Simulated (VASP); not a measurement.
# Al2Zn (P-3m1) in VASP: further runs, part 2 of 2

VASP 6.6.1. The steps go on from the part before.

## 5. Single point, PBEsol (17.25 Å³/atom)

This run uses another cell than the first one, of 17.25 Å³/atom.

INCAR

```
PREC     = Accurate       # precision mode
ENCUT    = 520            # plane-wave cutoff, eV
EDIFF    = 1E-7           # SCF threshold, eV
ISMEAR   = 0              # smearing method
SIGMA    = 0.15           # smearing width, eV
LREAL    = False          # projectors in reciprocal space
LASPH    = True           # aspherical terms in the spheres
NELM     = 60             # most SCF steps
ALGO     = Fast           # electronic algorithm
ISIF     = 2              # what is computed and relaxed
LWAVE    = False          # write WAVECAR
LCHARG   = True           # write CHGCAR
GGA      = PS             # functional
LELF     = True           # ELF
LVHAR    = True         
NBANDS   = 16             # bands
```

KPOINTS

```
regular mesh
0
Gamma
  18 18 6
```

POSCAR

```
Al2Zn
1.0
    3.0715822778      0.0000000000      0.0000000000
   -1.5357911389      2.6600682824      0.0000000000
    0.0000000000      0.0000000000      6.3351384480
Al Zn
2 1
Direct
    0.3333333333      0.6666666667      0.3290843613
    0.6666666667      0.3333333333      0.6709156387
    0.0000000000      0.0000000000      0.0000000000
```

Potentials or basis: VASP PAW PBE potentials, release 64 (Al, Zn).

On the command line:

```bash
$ cat potpaw_PBE.64/Al/POTCAR potpaw_PBE.64/Zn/POTCAR > POTCAR
$ mpirun -np 1 vasp_std > vasp.out
```

OUTCAR:

```text
PREC = Accurate
   ENCUT = 520
   EDIFF = 1E-7
   ISMEAR = 0
   LREAL = False
   LASPH = True
   NELM = 60
   ISIF = 2
   GGA = PS

 ion  position               nearest neighbor table
   1  0.333  0.667  0.329-   3 2.74   3 2.74   3 2.74   2 2.80   2 2.80   2 2.80
   2  0.667  0.333  0.671-   3 2.74   3 2.74   3 2.74   1 2.80   1 2.80   1 2.80
   3  0.000  0.000  0.000-   1 2.74   2 2.74   2 2.74   1 2.74   2 2.74   1 2.74

  LATTYP: Found a hexagonal cell.
 ALAT       =     3.0715822778
 C/A-ratio  =     2.0625000000

  Lattice vectors:

 A1 = (   3.0715822778,   0.0000000000,   0.0000000000)
 A2 = (  -1.5357911389,   2.6600682824,   0.0000000000)
 A3 = (   0.0000000000,   0.0000000000,   6.3351384480)

Analysis of symmetry for initial positions (statically):
=====================================================================
 Subroutine PRICEL returns:
 Original cell was already a primitive cell.

 Routine SETGRP: Setting up the symmetry group for a
 hexagonal supercell.

 Subroutine GETGRP returns: Found 12 space group operations
 (whereof 12 operations were pure point group operations)
 out of a pool of 24 trial point group operations.

[... 167 lines left out ...]

 val. band max:        5.7529034255   @ k =  -0.0556   0.3889   0.3333
 cond. band min:       5.7605329605   @ k =   0.2222   0.1667   0.0000
 fundamental gap:      0.0076295351
 Fermi energy:         5.7601982714

 k-point     1 :       0.0000    0.0000    0.0000
  band No.  band energies     occupation
      1      -4.7219      2.00000
      2      -2.0745      2.00000
      3      -1.7241      2.00000
      4      -1.7241      2.00000
      5      -1.5683      2.00000
      6      -1.5683      2.00000
[... 433 lines left out ...]
      3      -1.7780      2.00000
      4      -1.6813      2.00000
      5      -1.4448      2.00000
      6      -0.1420      2.00000
[... 8 lines left out ...]
     15      13.6699      0.00000
     16      14.1780      0.00000

 [... further k-points ...]

------------------------ aborting loop because EDIFF is reached ----------------------------------------

  FORCE on cell =-STRESS in cart. coord.  units (eV):
  Direction    XX          YY          ZZ          XY          YZ          ZX
  --------------------------------------------------------------------------------------
  -------------------------------------------------------------------------------------
  Total       -1.8229318     -1.8229318     -1.3762658     -0.0000000      0.0000000      0.0000000
  in kB      -56.4247903    -56.4247903    -42.5992398     -0.0000000      0.0000000      0.0000000
  external PRESSURE =     -51.8162734 kB  Pullay stress =       0.0000000 kB

 VOLUME and BASIS-vectors are now :
 -----------------------------------------------------------------------------
  energy-cutoff  :      520.00
  volume of cell :       51.76
      direct lattice vectors                 reciprocal lattice vectors
     3.071582278  0.000000000  0.000000000     0.325565103  0.187965100  0.000000000
    -1.535791139  2.660068282  0.000000000     0.000000000  0.375930199  0.000000000
     0.000000000  0.000000000  6.335138448     0.000000000  0.000000000  0.157849747

 POSITION                                       TOTAL-FORCE (eV/Angst)
 -----------------------------------------------------------------------------------
     -0.00000      1.77338      2.08479         0.000000      0.000000     -0.102306
      1.53579      0.88669      4.25034        -0.000000     -0.000000      0.102306
      0.00000      0.00000      0.00000         0.000000      0.000000     -0.000000
 -----------------------------------------------------------------------------------
    total drift:                                0.000000      0.000000      0.000000

  FREE ENERGIE OF THE ION-ELECTRON SYSTEM (eV)
  ---------------------------------------------------
  free  energy   TOTEN  =        -9.5740511065 eV

  energy  without entropy=       -9.5626915326  energy(sigma->0) =       -9.56837132
```

stdout:

```text
POSCAR found type information on POSCAR AlZn
 POSCAR found :  2 types and       3 ions
 scaLAPACK will be used
 -----------------------------------------------------------------------------
|                                                                             |
|                                                                             |
|     You enforced a specific xc type in the INCAR file but a different       |
|     I HOPE YOU KNOW WHAT YOU ARE DOING!                                     |
|                                                                             |
 -----------------------------------------------------------------------------

 LDA part: xc-table for (Slater+PW92), standard interpolation
 POSCAR, INCAR and KPOINTS ok, starting setup
 FFT: planning ... GRIDC
 FFT: planning ... GRID_SOFT
 FFT: planning ... GRID
 WAVECAR not read
 entering main loop
```

It took 2.3 min on 1 thread of Intel Xeon Platinum 8488C (Sapphire Rapids), shared host; peak memory 0.29 GiB.

What came out:

```yaml
Free_energy: -9.5741 eV
Pressure: -5.2 GPa
Largest_force: 0.102 eV/Å
Band_gap_on_the_k_mesh: zero (bands 9 and 10 overlap by 5.87 eV)
```

Forces on the atoms (eV/Å):
```
Al   0.000  0.000 -0.102
Al   0.000  0.000  0.102
Zn   0.000  0.000  0.000
```

Caveat: the cell stands under tension; the PAW data sets were made with another functional, which shifts forces and pressure a little.

## 6. Single point, PBEsol (17.25 Å³/atom)

This run uses another cell than the first one, of 17.25 Å³/atom.

INCAR: that of step 5 with these lines changed.

```diff
@@ -2,3 +2,3 @@
 ENCUT    = 520            # plane-wave cutoff, eV
-EDIFF    = 1E-7           # SCF threshold, eV
+EDIFF    = 1E-6           # SCF threshold, eV
 ISMEAR   = 0              # smearing method
@@ -11,6 +11,4 @@
 LWAVE    = False          # write WAVECAR
-LCHARG   = True           # write CHGCAR
+LCHARG   = False          # write CHGCAR
 GGA      = PS             # functional
-LELF     = True           # ELF
-LVHAR    = True         
 NBANDS   = 16             # bands
```

KPOINTS is that of step 5.

POSCAR

```
Al2Zn
1.0
    2.8329274339      0.0000000000      0.0000000000
   -1.4164637170      2.4533871248      0.0000000000
    0.0000000000      0.0000000000      7.4474829309
Al Zn
2 1
Direct
    0.3333333333      0.6666666667      0.3290843613
    0.6666666667      0.3333333333      0.6709156387
    0.0000000000      0.0000000000      0.0000000000
```

Potentials or basis: VASP PAW PBE potentials, release 64 (Al, Zn).

On the command line:

```bash
$ cat potpaw_PBE.64/Al/POTCAR potpaw_PBE.64/Zn/POTCAR > POTCAR
$ mpirun -np 1 vasp_std > vasp.out
```

OUTCAR:

```text
PREC = Accurate
   ENCUT = 520
   EDIFF = 1E-6
   ISMEAR = 0
   LREAL = False
   LASPH = True
   NELM = 60
   ISIF = 2
   GGA = PS

 ion  position               nearest neighbor table
   1  0.333  0.667  0.329-   3 2.95   3 2.95   3 2.95   2 3.03   2 3.03   2 3.03
   2  0.667  0.333  0.671-   3 2.95   3 2.95   3 2.95   1 3.03   1 3.03   1 3.03
   3  0.000  0.000  0.000-   1 2.95   2 2.95   1 2.95   2 2.95   2 2.95   1 2.95

  LATTYP: Found a hexagonal cell.
 ALAT       =     2.8329274339
 C/A-ratio  =     2.6289000000

  Lattice vectors:

 A1 = (   2.8329274339,   0.0000000000,   0.0000000000)
 A2 = (  -1.4164637170,   2.4533871248,   0.0000000000)
 A3 = (   0.0000000000,   0.0000000000,   7.4474829309)

Analysis of symmetry for initial positions (statically):
=====================================================================
 Subroutine PRICEL returns:
 Original cell was already a primitive cell.

 Routine SETGRP: Setting up the symmetry group for a
 hexagonal supercell.

 Subroutine GETGRP returns: Found 12 space group operations
 (whereof 12 operations were pure point group operations)
 out of a pool of 24 trial point group operations.

[... 167 lines left out ...]

 val. band max:        5.7245051368   @ k =  -0.0556   0.4444   0.1667
 cond. band min:       5.7429487742   @ k =   0.2778   0.2778   0.3333
 fundamental gap:      0.0184436374
 Fermi energy:         5.7247482225

 k-point     1 :       0.0000    0.0000    0.0000
  band No.  band energies     occupation
      1      -4.7255      2.00000
      2      -2.3620      2.00000
      3      -2.2124      2.00000
      4      -1.6474      2.00000
      5      -1.6474      2.00000
      6      -1.3350      2.00000
[... 433 lines left out ...]
      3      -1.5516      2.00000
      4      -1.4729      2.00000
      5      -1.2246      2.00000
      6       0.5229      2.00000
[... 8 lines left out ...]
     15      12.0199      0.00000
     16      12.9987      0.00000

 [... further k-points ...]

------------------------ aborting loop because EDIFF is reached ----------------------------------------

  FORCE on cell =-STRESS in cart. coord.  units (eV):
  Direction    XX          YY          ZZ          XY          YZ          ZX
  --------------------------------------------------------------------------------------
  -------------------------------------------------------------------------------------
  Total       -1.6043645     -1.6043645     -2.7005318      0.0000000     -0.0000000     -0.0000000
  in kB      -49.6595273    -49.6595273    -83.5889414      0.0000000     -0.0000000     -0.0000000
  external PRESSURE =     -60.9693320 kB  Pullay stress =       0.0000000 kB

 VOLUME and BASIS-vectors are now :
 -----------------------------------------------------------------------------
  energy-cutoff  :      520.00
  volume of cell :       51.76
      direct lattice vectors                 reciprocal lattice vectors
     2.832927434  0.000000000  0.000000000     0.352991746  0.203799879  0.000000000
    -1.416463717  2.453387125  0.000000000     0.000000000  0.407599759  0.000000000
     0.000000000  0.000000000  7.447482931     0.000000000  0.000000000  0.134273554

 POSITION                                       TOTAL-FORCE (eV/Angst)
 -----------------------------------------------------------------------------------
     -0.00000      1.63559      2.45085        -0.000000      0.000000      0.028206
      1.41646      0.81780      4.99663         0.000000      0.000000     -0.028206
      0.00000      0.00000      0.00000         0.000000      0.000000     -0.000000
 -----------------------------------------------------------------------------------
    total drift:                                0.000000      0.000000      0.000000

  FREE ENERGIE OF THE ION-ELECTRON SYSTEM (eV)
  ---------------------------------------------------
  free  energy   TOTEN  =        -9.5917088245 eV

  energy  without entropy=       -9.5794089119  energy(sigma->0) =       -9.58555887
```

OSZICAR:

```text
N       E                     dE             d eps       ncg     rms          rms(c)
DAV:   1     0.538329723675E+02    0.53833E+02   -0.81144E+03  6464   0.119E+03
DAV:   2    -0.790745900140E+01   -0.61740E+02   -0.58342E+02  7032   0.213E+02
DAV:   3    -0.101334620365E+02   -0.22260E+01   -0.22126E+01  8504   0.400E+01
DAV:   4    -0.101575237289E+02   -0.24062E-01   -0.24057E-01  7800   0.393E+00
DAV:   5    -0.101580853239E+02   -0.56160E-03   -0.56159E-03  8696   0.625E-01    0.348E+00
RMM:   6    -0.966359127829E+01    0.49449E+00   -0.17050E+00  7844   0.131E+01    0.331E+00
RMM:   7    -0.960751034242E+01    0.56081E-01   -0.16662E-01  7844   0.519E+00    0.137E+00
RMM:   8    -0.959304500241E+01    0.14465E-01   -0.99460E-03  8242   0.839E-01    0.357E-01
RMM:   9    -0.959172835343E+01    0.13166E-02   -0.14066E-03  8360   0.296E-01    0.912E-02
RMM:  10    -0.959171677765E+01    0.11576E-04   -0.21157E-04  8331   0.108E-01    0.477E-02
RMM:  11    -0.959170918100E+01    0.75966E-05   -0.58444E-05  8424   0.592E-02    0.125E-02
RMM:  12    -0.959170831956E+01    0.86144E-06   -0.19285E-05  8106   0.358E-02    0.101E-02
RMM:  13    -0.959170882449E+01   -0.50493E-06   -0.63999E-06  7049   0.175E-02
   1 F= -.95917088E+01 E0= -.95855589E+01  d E =-.122999E-01
```

stdout:

```text
POSCAR found type information on POSCAR AlZn
 POSCAR found :  2 types and       3 ions
 scaLAPACK will be used
 -----------------------------------------------------------------------------
|                                                                             |
|                                                                             |
|     You enforced a specific xc type in the INCAR file but a different       |
|     I HOPE YOU KNOW WHAT YOU ARE DOING!                                     |
|                                                                             |
 -----------------------------------------------------------------------------

 LDA part: xc-table for (Slater+PW92), standard interpolation
 POSCAR, INCAR and KPOINTS ok, starting setup
 FFT: planning ... GRIDC
 FFT: planning ... GRID_SOFT
 FFT: planning ... GRID
 WAVECAR not read
 entering main loop
```

Run time: 2.1 min. Hardware: 1 thread of Intel Xeon Platinum 8488C (Sapphire Rapids), shared host; peak memory 0.3 GiB.

What came out:

```yaml
Free_energy: -9.5917 eV
Pressure: -6.1 GPa
Largest_force: 0.028 eV/Å
Band_gap_on_the_k_mesh: zero (bands 9 and 10 overlap by 3.40 eV)
```

Forces in eV/Å, atoms in the order of the input:
```
Al   0.000  0.000  0.028
Al   0.000  0.000 -0.028
Zn   0.000  0.000  0.000
```

Caveat: the cell stands under tension; the PAW data sets were made with another functional, which shifts forces and pressure a little.

## 7. Summary

| cell | further INCAR settings | gap on the mesh (eV) | pressure (GPa) | largest force (eV/Å) |
| --- | --- | --- | --- | --- |
| a = 2.844, b = 2.844, c = 7.036 Å, angles 90.0, 90.0, 120.0°, 3 atoms | ALGO = Fast; EDIFF = 1e-07; NBANDS = 16 | none | -3.7 | - |
| a = 2.961, b = 2.961, c = 6.489 Å, angles 90.0, 90.0, 120.0°, 3 atoms | ALGO = Fast; EDIFF = 1e-06; NBANDS = 16 | none | -3.1 | 0.04 |
| a = 2.731, b = 2.731, c = 7.628 Å, angles 90.0, 90.0, 120.0°, 3 atoms | ALGO = Fast; EDIFF = 1e-06; NBANDS = 16 | none | -2.0 | 0.03 |
| a = 3.072, b = 3.072, c = 6.335 Å, angles 90.0, 90.0, 120.0°, 3 atoms | ALGO = Fast; EDIFF = 1e-07; NBANDS = 16 | none | -5.2 | 0.10 |
| a = 2.833, b = 2.833, c = 7.447 Å, angles 90.0, 90.0, 120.0°, 3 atoms | ALGO = Fast; EDIFF = 1e-06; NBANDS = 16 | none | -6.1 | 0.03 |

Alike in all rows: task single point; level PBEsol; potentials or basis VASP PAW PBE potentials, release 64 (Al, Zn); no spin polarisation; k mesh 18 × 18 × 6; cutoff (eV) 520; smearing gaussian 0.15 eV.

Caveats: the PAW data sets were made with another functional, which shifts forces and pressure a little; the cell stands under tension (at least some runs); the stress differs along the axes, from -8 to 1 GPa (at least some runs).

Absolute energies hang on the potentials; compare differences alone.

The gap in the log of VASP goes by the Fermi energy; the results here count the filled bands.